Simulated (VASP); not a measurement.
# Y6Mg5Ag6 (a cell with a defect) in VASP: notebook, part 2 of 2

VASP 6.6.1. Earlier steps stand in the parts before.

### Step 4. Single point, PBE

File INCAR:

```
PREC = Accurate
ENCUT = 520
EDIFF = 1E-6
ISMEAR = 1
SIGMA = 0.15
LREAL = Auto
LASPH = T
NELM = 100
ALGO = Fast
ISIF = 2
LWAVE = F
LCHARG = T
GGA = PE
LELF = T
LVHAR = T
NBANDS = 85
```

File KPOINTS:

```
Automatic mesh
0
Gamma
  2 2 2
```

File POSCAR:

```
Y6Mg5Ag6
1.0
    3.8792331500      6.7190289100      0.0000000000
   -3.8792330000      6.7190288300      0.0000000000
    0.0000000000      0.0000000000      8.3812920000
Y Ag Mg
6 6 5
Direct
    0.5442926848      0.4120727541      0.2500797013
    0.4572320069     -0.0444671515      0.2500742129
    0.0005114785      0.6431220152      0.2500566738
    0.5625537630      0.4106678320      0.7500730198
    0.4382530470     -0.0271912649      0.7500731391
    0.0005720486      0.5979455500      0.7500820876
    0.3195555671      0.3216415588      0.0057858621
    0.6815561150      0.6406191830      0.0056212097
    0.0000919943     -0.0143887033      0.2500943769
    0.3195435403      0.3216529903      0.4943612512
    0.6815731850      0.6406202704      0.4945232787
    0.0005799182      0.0106651593      0.7500682472
    0.2479441210      0.7606797667     -0.0065918238
    0.7530272131      0.0080475001     -0.0068503758
    0.2479476192      0.7606582600      0.5067452608
    0.7530166219      0.0080250508      0.5070053639
    0.0010206081      0.2945910123      0.2500740936
```

Run with:

```bash
$ cat potpaw_PBE.64/Y_sv/POTCAR potpaw_PBE.64/Ag/POTCAR potpaw_PBE.64/Mg/POTCAR > POTCAR
$ mpirun -np 1 vasp_std > vasp.out
```

Run time: 13 min. Hardware: 1 thread of Intel Xeon 6975P-C (Granite Rapids), shared host; peak memory 0.65 GiB.

It converged, with:

```
Free energy            : -64.0344 eV
Pressure               : -0.5 GPa
Largest force          : 0.057 eV/Å
Band gap on the k mesh : none (metal or under the smearing width)
```

Forces in eV/Å, atoms in the order of the input:
```
Y    0.011 -0.012  0.000
Y    0.004 -0.014  0.000
Y   -0.019  0.032  0.000
Y    0.017 -0.005  0.000
Y   -0.004 -0.017  0.000
Y    0.014 -0.026  0.000
Ag  -0.017 -0.006  0.025
Ag   0.014  0.011  0.023
Ag   0.016 -0.032  0.000
Ag  -0.017 -0.006 -0.025
Ag   0.014  0.011 -0.023
Ag   0.006 -0.007  0.000
Mg  -0.002  0.005  0.003
Mg  -0.003  0.005  0.002
Mg  -0.003  0.006 -0.003
Mg  -0.003  0.005 -0.002
Mg  -0.027  0.050  0.000
```

Stress tensor (GPa, compression positive):
```
-0.33 -1.00  0.00
-1.00  0.82  0.00
 0.00  0.00 -1.93
```

Levels at points of the mesh, in eV from the Fermi level:
```csv
k point,band 68,band 69,band 70,band 71,band 72,band 73,band 74,band 75
"(0.00, 0.00, 0.00)",-0.78,-0.61,-0.02,0.00,0.05,0.27,0.42,0.44
"(0.50, 0.00, 0.00)",-0.59,-0.36,-0.36,-0.16,-0.15,0.26,0.36,0.45
"(0.50, 0.50, 0.00)",-0.65,-0.39,-0.25,0.00,0.12,0.44,0.49,0.56
"(0.00, 0.50, 0.00)",-0.64,-0.39,-0.25,0.00,0.12,0.44,0.49,0.56
"(0.00, 0.00, 0.50)",-0.96,-0.84,-0.75,-0.10,0.13,0.24,0.28,0.46
"(0.50, 0.00, 0.50)",-0.64,-0.56,-0.27,-0.08,0.04,0.18,0.18,0.46
"(0.50, 0.50, 0.50)",-0.40,-0.32,-0.27,-0.06,0.02,0.10,0.22,0.45
"(0.00, 0.50, 0.50)",-0.40,-0.32,-0.27,-0.06,0.02,0.10,0.22,0.45
```

Caveat: the k mesh is coarse (spacing up to 0.47 Å⁻¹), so the values aren't converged.

### Step 5. Single point, PBE

File INCAR:

```
PREC     = Accurate       # precision mode
ENCUT    = 520            # plane-wave cutoff, eV
EDIFF    = 1E-7           # SCF threshold, eV
ISMEAR   = 1              # smearing method
SIGMA    = 0.15           # smearing width, eV
LREAL    = Auto         
LASPH    = True           # aspherical terms in the spheres
NELM     = 100            # most SCF steps
ALGO     = Fast           # electronic algorithm
ISIF     = 2              # what is computed and relaxed
LWAVE    = False          # write WAVECAR
LCHARG   = False          # write CHGCAR
GGA      = PE             # functional
NBANDS   = 85             # bands
```

KPOINTS is that of step 4.

File POSCAR:

```
Y6Mg5Ag6
1.0
    3.8792331500      6.7190289100      0.0000000000
   -3.8792330000      6.7190288300      0.0000000000
    0.0000000000      0.0000000000      8.3812920000
Y Ag Mg
6 6 5
Direct
    0.5559029270      0.4115775110      0.2510436338
    0.4453789111     -0.0332025335      0.2510309866
    0.0004891851      0.6248123438      0.2575845108
    0.5710170930      0.4101904775      0.7486616622
    0.4297823662     -0.0191996711      0.7486975755
    0.0005318671      0.5943621423      0.7499399854
    0.3250661723      0.3265824640      0.0008387728
    0.6760250049      0.6510386484      0.0007490492
    0.0002290043     -0.0095316880      0.2627333590
    0.3263864330      0.3225707429      0.4969612084
    0.6746156423      0.6484574046      0.4970856522
    0.0005235008      0.0139171278      0.7480585332
    0.2444807174      0.7618492376     -0.0062519001
    0.7564611686      0.0058184806     -0.0064272907
    0.2485221519      0.7562220084      0.5064096323
    0.7523810597      0.0042159231      0.5066072152
    0.0007549606      0.2756616239      0.1126786896
```

Run with:

```bash
$ cat potpaw_PBE.64/Y_sv/POTCAR potpaw_PBE.64/Ag/POTCAR potpaw_PBE.64/Mg/POTCAR > POTCAR
$ mpirun -np 1 vasp_std > vasp.out
```

Wall time 13 min (1 thread of Intel Xeon 6975P-C (Granite Rapids), shared host); peak memory 0.65 GiB.

Results (log left out):

- Free energy: -65.2112 eV
- Pressure: -1.3 GPa
- Largest force: 1.387 eV/Å
- Band gap on the k mesh: none (metal or under the smearing width)

Forces on the atoms (eV/Å):
```
Y    0.062  0.093  0.086
Y   -0.113 -0.007  0.086
Y    0.116 -0.202  0.145
Y    0.063  0.066  0.067
Y   -0.088 -0.021  0.067
Y    0.033 -0.057  0.084
Ag   0.001  0.099  0.039
Ag  -0.085  0.050  0.039
Ag  -0.038  0.068  0.207
Ag   0.022  0.071  0.093
Ag  -0.073  0.015  0.092
Ag  -0.019  0.033  0.053
Mg  -0.026 -0.010  0.086
Mg   0.022  0.018  0.087
Mg   0.022 -0.026  0.072
Mg   0.012 -0.032  0.071
Mg   0.088 -0.156 -1.376
```

Stress tensor (GPa, compression positive):
```
-1.18 -0.02  0.13
-0.02 -1.15 -0.22
 0.13 -0.22 -1.46
```

Levels at points of the mesh, in eV from the Fermi level:
```
           k point  band 67  band 68  band 69  band 70  band 71  band 72  band 73  band 74  band 75  band 76
(0.00, 0.00, 0.00)    -1.52    -0.75    -0.50    -0.08     0.03     0.04     0.32     0.44     0.51     0.67
(0.50, 0.00, 0.00)    -0.70    -0.61    -0.47    -0.24    -0.23    -0.12     0.24     0.33     0.45     0.55
(0.50, 0.50, 0.00)    -0.86    -0.66    -0.39    -0.21    -0.07    -0.01     0.26     0.39     0.52     0.62
(0.00, 0.50, 0.00)    -0.86    -0.66    -0.39    -0.21    -0.07    -0.01     0.26     0.39     0.52     0.62
(0.00, 0.00, 0.50)    -1.19    -0.95    -0.88    -0.60     0.09     0.17     0.20     0.42     0.43     0.52
(0.50, 0.00, 0.50)    -0.73    -0.65    -0.47    -0.33    -0.04     0.03     0.16     0.18     0.43     0.46
(0.50, 0.50, 0.50)    -0.60    -0.36    -0.33    -0.30    -0.01     0.05     0.09     0.17     0.26     0.43
(0.00, 0.50, 0.50)    -0.60    -0.36    -0.33    -0.30    -0.01     0.05     0.09     0.18     0.26     0.43
```

Caveat: the k mesh is coarse (spacing up to 0.47 Å⁻¹), so the values aren't converged.

### Step 6. Single point, PBE

File INCAR:

```
ALGO     = Fast           # electronic algorithm
EDIFF    = 1E-6           # SCF threshold, eV
ENCUT    = 520            # plane-wave cutoff, eV
GGA      = PE             # functional
ISIF     = 2              # what is computed and relaxed
ISMEAR   = 1              # smearing method
LASPH    = T              # aspherical terms in the spheres
LCHARG   = F              # write CHGCAR
LREAL    = Auto         
LWAVE    = F              # write WAVECAR
NBANDS   = 85             # bands
NELM     = 60             # most SCF steps
PREC     = Accurate       # precision mode
SIGMA    = 0.15           # smearing width, eV
```

File KPOINTS:

```
k-points
0
Gamma
  2 2 2
```

File POSCAR:

```
Y6Mg5Ag6
1.0
    3.8792331500      6.7190289100      0.0000000000
   -3.8792330000      6.7190288300      0.0000000000
    0.0000000000      0.0000000000      8.3812920000
Y Ag Mg
6 6 5
Direct
    0.5938087120      0.4101409842      0.2507205333
    0.4069779983      0.0037539746      0.2508192054
    0.0005050020      0.5813339957      0.2544818866
    0.5937103881      0.4100529716      0.7494339775
    0.4075667063      0.0031017157      0.7495032985
    0.0004132455      0.5818127129      0.7455706113
    0.3326871302      0.3370057803      0.0000973597
    0.6681299516      0.6693441349      0.0000182549
    0.0001296586      0.0029892445      0.2550943220
    0.3429063167      0.3294201589      0.5001213417
    0.6574886908      0.6721006253      0.5000466515
    0.0005756944      0.0024278647      0.7452251992
    0.2448990895      0.7548656310      0.0002913632
    0.7563098450     -0.0010254031      0.0000577477
    0.2428784686      0.7499730505      0.4998742437
    0.7581452250     -0.0078043548      0.5001631013
    0.0006926017      0.2462295416      0.0000075167
```

Potentials or basis: VASP PAW PBE potentials, release 64 (Y_sv, Ag, Mg).

Run with:

```bash
$ cat potpaw_PBE.64/Y_sv/POTCAR potpaw_PBE.64/Ag/POTCAR potpaw_PBE.64/Mg/POTCAR > POTCAR
$ mpirun -np 1 vasp_std > vasp.out
```

It took 12 min on 1 thread of Intel Xeon 6975P-C (Granite Rapids), shared host; peak memory 0.66 GiB.

Results (log left out):

```
Free energy            : -66.2687 eV
Pressure               : -2.3 GPa
Largest force          : 0.019 eV/Å
Band gap on the k mesh : none (metal or under the smearing width)
```

Forces in eV/Å, atoms in the order of the input:
```
Y    0.003 -0.011  0.000
Y    0.010 -0.008 -0.001
Y   -0.011  0.010 -0.003
Y    0.004 -0.006  0.000
Y   -0.004 -0.009 -0.002
Y    0.000  0.002  0.006
Ag  -0.001  0.006 -0.001
Ag   0.003  0.002  0.002
Ag  -0.003  0.015 -0.004
Ag  -0.001  0.005  0.001
Ag   0.004  0.009  0.000
Ag  -0.008  0.018  0.001
Mg  -0.006 -0.016  0.000
Mg   0.011 -0.002  0.003
Mg   0.009 -0.003  0.002
Mg  -0.007 -0.010 -0.003
Mg  -0.004 -0.002 -0.001
```

Stress tensor (GPa, compression positive):
```
-2.49  0.19  0.00
 0.19 -2.72  0.00
 0.00  0.00 -1.58
```

Levels at points of the mesh, in eV from the Fermi level:
```tsv
k point	band 67	band 68	band 69	band 70	band 71	band 72	band 73	band 74	band 75	band 76
(0.00, 0.00, 0.00)	-1.51	-0.74	-0.37	-0.13	-0.03	0.04	0.28	0.49	0.65	0.70
(0.50, 0.00, 0.00)	-0.80	-0.48	-0.36	-0.24	-0.13	-0.01	0.11	0.14	0.52	0.60
(0.50, 0.50, 0.00)	-0.74	-0.60	-0.34	-0.32	-0.21	0.01	0.06	0.31	0.52	0.66
(0.00, 0.50, 0.00)	-0.74	-0.60	-0.34	-0.31	-0.20	0.01	0.06	0.31	0.52	0.66
(0.00, 0.00, 0.50)	-1.28	-0.94	-0.89	-0.49	0.32	0.34	0.35	0.38	0.41	0.42
(0.50, 0.00, 0.50)	-0.57	-0.49	-0.35	-0.30	0.02	0.09	0.09	0.15	0.29	0.38
(0.50, 0.50, 0.50)	-0.57	-0.38	-0.33	-0.22	-0.01	0.03	0.17	0.21	0.27	0.37
(0.00, 0.50, 0.50)	-0.57	-0.38	-0.33	-0.23	0.00	0.03	0.17	0.21	0.27	0.37
```

Caveat: the k mesh is coarse (spacing up to 0.47 Å⁻¹), so the values aren't converged.
